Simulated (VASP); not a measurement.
# MoRuC2: structure and properties in VASP, part 4 of 4

Wanted: the relaxed cell of MoRuC2 and its properties. The cell is invented: it takes the structure of a Materials Project entry for MoWC2 (space group 25 there), with some of its atoms replaced by other elements, volume scaled by an estimate. It may not be a known or stable phase. The atoms of the start are displaced at random from the sites of a Pmm2 cell.

VASP 6.6.1; TPSS with D3(BJ); plane waves and PAW (Ru_pv, Mo_sv, C); invented cell.

So far. Step 4 (Single point with fields (TPSS + D3(BJ))): In this run the pressure is 0.02 GPa, small enough to go on. Step 5 (Band structure (TPSS + D3(BJ))): There is no gap at this level. The relaxed cell has a, b, c = 2.784, 2.852, 4.943 Å (conventional setting).

## Step 6: Density of states (TPSS + D3(BJ))

A density of states needs more k-points than a total energy; ISMEAR = -5 takes tetrahedra, and LORBIT projects the states on the PAW spheres. The mesh is finer than in the run before.

The input, INCAR:

```
SYSTEM = MoRuC2
PREC = Accurate
ENCUT = 520
EDIFF = 1E-06
NELM = 100
ISMEAR = -5
SIGMA = 0.05
LREAL = .FALSE.
ALGO = Normal
METAGGA = TPSS
IVDW = 12
LASPH = .TRUE.
NBANDS = 32
LORBIT = 11
LWAVE = .FALSE.
LCHARG = .FALSE.
KPAR = 2
NEDOS = 2001
```

The input, POSCAR:

```
MoRuC2
1.0
    2.7840944354      0.0000000000      0.0000000000
    0.0000000000      2.8523995122      0.0000000000
    0.0000000000      0.0000000000      4.9425538316
Ru Mo C
1 1 2
Direct
    0.0000000000      0.0000000000      0.6675221601
    0.0000000000      0.5000000000      0.1665390079
    0.5000000000      0.0000000000      0.0076089112
    0.5000000000      0.5000000000      0.4982649207
```

The input, KPOINTS:

```
Automatic mesh
0
Gamma
12 12 7
0 0 0
```

PAW data sets: Ru_pv, Mo_sv and C (PBE family, release 64).

On the command line:

```console
> mpirun -np 2 vasp_std
```

Log:

```text
[... set-up lines as in an earlier step ...]
 entering main loop
       N       E                     dE             d eps       ncg     rms          rms(c)
DAV:   1     0.465229034041E+03    0.46523E+03   -0.23591E+04 19064   0.181E+03
DAV:   2     0.508511673318E+02   -0.41438E+03   -0.39037E+03 14480   0.488E+02
DAV:   3     0.227897543500E+02   -0.28061E+02   -0.26915E+02 22072   0.195E+02
DAV:   4     0.220752560261E+02   -0.71450E+00   -0.71003E+00 15840   0.245E+01
DAV:   5     0.220244167578E+02   -0.50839E-01   -0.50802E-01 22944   0.971E+00    0.699E+01
DAV:   6    -0.628364398669E+02   -0.84861E+02   -0.53472E+02 14016   0.195E+02    0.251E+01
DAV:   7    -0.604535774104E+02    0.23829E+01   -0.52070E+01 15032   0.537E+01    0.138E+01
DAV:   8    -0.578341432868E+02    0.26194E+01   -0.15706E+01 14048   0.213E+01    0.568E+00
DAV:   9    -0.578309777565E+02    0.31655E-02   -0.77969E-01 13760   0.491E+00    0.408E+00
DAV:  10    -0.578048363736E+02    0.26141E-01   -0.10892E-01 14720   0.242E+00    0.139E+00
DAV:  11    -0.577962928728E+02    0.85435E-02   -0.40406E-02 15344   0.130E+00    0.501E-01
DAV:  12    -0.577963068540E+02   -0.13981E-04   -0.12315E-03 14448   0.260E-01    0.366E-01
DAV:  13    -0.577961596041E+02    0.14725E-03   -0.55562E-04 14712   0.169E-01    0.921E-02
DAV:  14    -0.577960896388E+02    0.69965E-04   -0.69814E-05 14112   0.652E-02    0.528E-02
DAV:  15    -0.577960556226E+02    0.34016E-04   -0.42109E-05 14792   0.395E-02    0.261E-02
DAV:  16    -0.577960538430E+02    0.17797E-05   -0.18274E-06 10984   0.101E-02    0.118E-02
DAV:  17    -0.577960545771E+02   -0.73417E-06   -0.11288E-07  7072   0.236E-03
   1 F= -.60324349E+02 E0= -.60324349E+02  d E =0.000000E+00
 -----------------------------------------------------------------------------
|                                                                             |
|           W    W    AA    RRRRR   N    N  II  N    N   GGGG   !!!           |
|           W    W   A  A   R    R  NN   N  II  NN   N  G    G  !!!           |
|           W    W  A    A  R    R  N N  N  II  N N  N  G       !!!           |
|           W WW W  AAAAAA  RRRRR   N  N N  II  N  N N  G  GGG   !            |
|           WW  WW  A    A  R   R   N   NN  II  N   NN  G    G                |
|           W    W  A    A  R    R  N    N  II  N    N   GGGG   !!!           |
|                                                                             |
|     Tetrahedron method does not include variations of the Fermi             |
|     occupations, so forces and stress will be inaccurate. We suggest        |
|     using a different smearing scheme ISMEAR = 1 or 2 for metals in         |
|     relaxations.                                                            |
|                                                                             |
 -----------------------------------------------------------------------------
```

Run time: 6.8 min. Hardware: 2 MPI ranks of Intel Xeon Platinum 8488C (Sapphire Rapids), shared host; peak memory 0.72 GiB.

OUTCAR, selected parts (step 6):

```text
   k-points           NKPTS =    196   k-points in BZ     NKDIM =    196   number of bands    NBANDS=     32

   NELECT =      36.0000    total number of electrons

 E-fermi :  13.0777

 k-point     1 :       0.0000    0.0000    0.0000
  band No.  band energies     occupation
    ...
     14       8.2937      2.00000
     15       8.5423      2.00000
     16      11.5957      2.00000
     17      11.6851      2.00000
     18      12.4066      2.00000
     19      13.2559      0.02932
     20      14.4867      0.00000
     21      14.4958      0.00000
     22      15.2472      0.00000
     23      17.4222      0.00000
    ...

 Edisp (eV)   -2.52829

  Total      -0.05815    -0.06652     0.11960     0.00000     0.00000     0.00000
  in kB      -2.37365    -2.71549     4.88192     0.00000     0.00000     0.00000
  external pressure =       -0.07 kB  Pullay stress =        0.00 kB

 POSITION                                       TOTAL-FORCE (eV/Angst)
 -----------------------------------------------------------------------------------
      0.00000      0.00000      3.29926         0.000000      0.000000     -0.020205
      0.00000      1.42620      0.82313         0.000000      0.000000     -0.033279
      1.39205      0.00000      0.03761         0.000000      0.000000      0.019767
      1.39205      1.42620      2.46270         0.000000      0.000000      0.033717
 -----------------------------------------------------------------------------------
    total drift:                                0.000000      0.000000      0.000209

  FREE ENERGIE OF THE ION-ELECTRON SYSTEM (eV)
  ---------------------------------------------------
  free  energy   TOTEN  =       -60.3243488311 eV

  energy  without entropy=      -60.3243488311  energy(sigma->0) =      -60.32434883

[... 6 parts as in an earlier step ...]

[... 10 further parts left out ...]
```

With tetrahedra the forces and stress of a metal are not exact derivatives of the energy.

Numbers from this step:

* SCF cycles: 17
* irreducible k-points: 196
* free energy (TOTEN): -60.3243 eV
* Fermi energy: 13.08 eV
* pressure: -0.006907 GPa
* DOS at the Fermi level: 2.296 states/eV/cell

The density of states has structure finer than the step of the table below, so its rows give means over 0.5 eV, whole bins alone (the curve runs from -12.0 to 6.54 eV). Peaks (eV: height): total -7.32: 4.14, -4.67: 4.04, -4.00: 6.24, 3.19: 4.03; Ru d -4.67: 1.31, -4.00: 1.69, -3.30: 1.38, 0.10: 1.91; Mo d -4.00: 1.57, -2.81: 1.01, 3.19: 1.62, 4.47: 1.14; C p -7.32: 0.809, -5.29: 0.712, -4.00: 1.27, 4.07: 0.771; Ru p -7.32: 0.0801, -4.67: 0.0964, -4.00: 0.105, -2.73: 0.09.

States under -12.0 eV and over 6.5 eV are left out. Density of states against energy, zero at the Fermi level; means over each step; 7 of 9 lines; values in states/eV/cell:

| energy (eV) | total | Ru d | Mo d | C p | Ru p | Mo p | C s |
| --- | --- | --- | --- | --- | --- | --- | --- |
| -11.5 | 0.231 | 0.0149 | 0.0177 | 4.7e-4 | 0.00726 | 0.00967 | 0.103 |
| -11.0 | 0 | 0 | 0 | 0 | 0 | 0 | 0 |
| -10.5 | 0 | 0 | 0 | 0 | 0 | 0 | 0 |
| -10.0 | 0 | 0 | 0 | 0 | 0 | 0 | 0 |
| -9.5 | 0 | 0 | 0 | 0 | 0 | 0 | 0 |
| -9.0 | 0 | 0 | 0 | 0 | 0 | 0 | 0 |
| -8.5 | 0.0557 | 0.00904 | 0.00605 | 0.0108 | 3.7e-4 | 3.2e-4 | 4.6e-4 |
| -8.0 | 0.985 | 0.200 | 0.144 | 0.192 | 0.0126 | 0.0107 | 0.0110 |
| -7.5 | 3.30 | 0.748 | 0.480 | 0.643 | 0.0603 | 0.0431 | 0.0340 |
| -7.0 | 2.35 | 0.570 | 0.366 | 0.450 | 0.0409 | 0.0379 | 0.0240 |
| -6.5 | 1.68 | 0.458 | 0.299 | 0.328 | 0.0342 | 0.0318 | 0.0178 |
| -6.0 | 1.74 | 0.575 | 0.292 | 0.321 | 0.0303 | 0.0232 | 0.0145 |
| -5.5 | 2.75 | 0.847 | 0.503 | 0.530 | 0.0448 | 0.0433 | 0.0193 |
| -5.0 | 3.32 | 1.08 | 0.591 | 0.624 | 0.0608 | 0.0535 | 0.0319 |
| -4.5 | 3.54 | 1.10 | 0.691 | 0.677 | 0.0824 | 0.0666 | 0.0240 |
| -4.0 | 3.58 | 0.942 | 0.864 | 0.742 | 0.0717 | 0.0744 | 0.0178 |
| -3.5 | 1.74 | 0.625 | 0.354 | 0.280 | 0.0354 | 0.0383 | 0.00863 |
| -3.0 | 3.17 | 1.12 | 0.799 | 0.405 | 0.0622 | 0.0708 | 0.0140 |
| -2.5 | 2.73 | 1.00 | 0.708 | 0.285 | 0.0722 | 0.0602 | 0.0109 |
| -2.0 | 1.10 | 0.402 | 0.258 | 0.146 | 0.0292 | 0.0255 | 0.00381 |
| -1.5 | 1.24 | 0.569 | 0.338 | 0.0891 | 0.0241 | 0.0200 | 0.00296 |
| -1.0 | 1.26 | 0.611 | 0.363 | 0.0902 | 0.0117 | 0.0124 | 0.00382 |
| -0.5 | 0.680 | 0.322 | 0.224 | 0.0399 | 0.00536 | 0.00653 | 0.00284 |
| 0.0 | 2.14 | 1.02 | 0.679 | 0.147 | 0.0191 | 0.0128 | 0.0162 |
| 0.5 | 2.29 | 1.04 | 0.576 | 0.254 | 0.0302 | 0.0174 | 0.0271 |
| 1.0 | 1.85 | 0.687 | 0.538 | 0.221 | 0.0256 | 0.0245 | 0.0406 |
| 1.5 | 2.17 | 0.709 | 0.697 | 0.295 | 0.0258 | 0.0226 | 0.0617 |
| 2.0 | 2.76 | 0.776 | 0.931 | 0.423 | 0.0233 | 0.0254 | 0.108 |
| 2.5 | 2.19 | 0.536 | 0.761 | 0.352 | 0.0244 | 0.0205 | 0.102 |
| 3.0 | 2.96 | 0.603 | 1.15 | 0.531 | 0.0326 | 0.0250 | 0.114 |
| 3.5 | 1.84 | 0.337 | 0.678 | 0.387 | 0.0197 | 0.0199 | 0.0615 |
| 4.0 | 2.22 | 0.379 | 0.703 | 0.580 | 0.0217 | 0.0323 | 0.0662 |
| 4.5 | 2.50 | 0.356 | 0.932 | 0.565 | 0.0239 | 0.0331 | 0.120 |
| 5.0 | 1.54 | 0.166 | 0.596 | 0.377 | 0.0152 | 0.0156 | 0.0567 |
| 5.5 | 1.19 | 0.0899 | 0.490 | 0.303 | 0.0143 | 0.0128 | 0.0361 |
| 6.0 | 1.31 | 0.0901 | 0.545 | 0.355 | 0.0185 | 0.0117 | 0.0343 |

The finer mesh and the other smearing move the Fermi level by +0.01 eV from the 8×8×5 run, a small shift, which tests the Fermi level alone. Of the states within 0.3 eV of the Fermi level, the largest shares in the PAW spheres are Ru d 47 %, Mo d 32 % and C p 7 %. The rest lies in smaller channels or between the spheres.

## Step 7: Vibrations at Γ (TPSS + D3(BJ))

Zone-centre modes test whether the atoms sit at a minimum within this cell. IBRION = 6 takes the force constants from differences of forces between displaced cells, so the forces must be tight.

The input, INCAR:

```
SYSTEM = MoRuC2
PREC = Accurate
ENCUT = 520
EDIFF = 1E-08
NELM = 100
ISMEAR = 1
SIGMA = 0.2
LREAL = .FALSE.
ALGO = Normal
METAGGA = TPSS
IVDW = 12
LASPH = .TRUE.
NBANDS = 24
LORBIT = 11
LWAVE = .FALSE.
LCHARG = .FALSE.
KPAR = 2
IBRION = 6
NFREE = 2
POTIM = 0.015
ISIF = 2
NSW = 1
```

POSCAR is that of step 6.

The input, KPOINTS:

```
Automatic mesh
0
Gamma
14 13 8
0 0 0
```

On the command line:

```console
> mpirun -np 2 vasp_std
```

Log:

```text
[... set-up lines as in an earlier step ...]
 entering main loop
       N       E                     dE             d eps       ncg     rms          rms(c)
DAV:   1     0.482932850982E+03    0.48293E+03   -0.24842E+04 20208   0.242E+03
DAV:   2     0.659429904512E+02   -0.41699E+03   -0.40276E+03 16160   0.613E+02
DAV:   3     0.238384222213E+02   -0.42105E+02   -0.41125E+02 24536   0.279E+02
DAV:   4     0.221827450088E+02   -0.16557E+01   -0.16301E+01 17048   0.406E+01
[...]
DAV:  19    -0.577964467350E+02   -0.59767E-07   -0.78301E-09  7272   0.800E-04    0.673E-04
DAV:  20    -0.577964467723E+02   -0.37207E-07   -0.27958E-09  7016   0.428E-04    0.162E-04
DAV:  21    -0.577964467696E+02    0.26516E-08   -0.37390E-10  6968   0.150E-04
   1 F= -.60324741E+02 E0= -.60323844E+02  d E =-.269192E-02
[... from here on, the cycles between the ionic steps are left out ...]
   2 F= -.60323804E+02 E0= -.60322911E+02  d E =-.268050E-02
   3 F= -.60323804E+02 E0= -.60322911E+02  d E =-.268055E-02
   4 F= -.60323160E+02 E0= -.60322271E+02  d E =-.266813E-02
   5 F= -.60323160E+02 E0= -.60322271E+02  d E =-.266812E-02
   6 F= -.60322036E+02 E0= -.60321242E+02  d E =-.238353E-02
   7 F= -.60322224E+02 E0= -.60321251E+02  d E =-.291888E-02
   8 F= -.60322597E+02 E0= -.60321696E+02  d E =-.270237E-02
   9 F= -.60322597E+02 E0= -.60321696E+02  d E =-.270215E-02
  10 F= -.60322317E+02 E0= -.60321423E+02  d E =-.268279E-02
  11 F= -.60322317E+02 E0= -.60321422E+02  d E =-.268284E-02
  12 F= -.60321588E+02 E0= -.60320730E+02  d E =-.257339E-02
  13 F= -.60321499E+02 E0= -.60320602E+02  d E =-.269269E-02
[...]
hard stop encountered!  aborting job ...
[...]
|     The electronic self-consistency was not achieved in the given           |
[...]
soft stop encountered!  aborting job ...
  14 F= -.60323195E+02 E0= -.60322297E+02  d E =-.269158E-02
 deleting file STOPCAR
```

Wall time 57 min (2 MPI ranks); peak memory 1.5 GiB.

The run was stopped at its time limit, by a STOPCAR file.

More ranks or a longer limit would be the way on.

## Step 8: What came out

- relaxed volume: 9.813 Å³/atom
- relaxed conventional cell a, b, c: 2.784, 2.852, 4.943 Å
- space group after relaxing, within 0.02 Å: Pmm2 (No. 25)
- band gap: none, a metal
- DOS at the Fermi level: 2.30 states/eV/cell

What this shows: With TPSS + D3(BJ), MoRuC2 relaxes to 9.813 Å³/atom in space group Pmm2 and comes out as a metal. Not obtained: vibrations at Γ (TPSS + D3(BJ)), because the run hit its time limit. Band structure (TPSS + D3(BJ)): Of the bands kept, 2 cross the Fermi level on this path. Spin-orbit coupling is left out; it would split some degenerate bands. The k-sampling is coarse for a metal, so the Fermi level, pressures and the shape of the cell carry errors. No search among competing phases was made. All values are for a static lattice at zero temperature.

[Lines on the potential files, build, host, timing and source positions are cut from VASP's logs without a mark.]

[Logs are printed without paths, hosts, clocks, repeated set-up lines and the standing remarks that a program may print on its own settings, such as how far it seeks lower states.]

[Hosts, paths, dates, database ids (printed as entryN), source tags and the programs' standing remarks are cut or masked in the printed files.]

[A measured line is paired with the nearest computed mode of its activity, which favours agreement.]

[In band tables of VASP the shares of atoms and orbitals are scaled to a sum of 1 inside the atoms' spheres.]
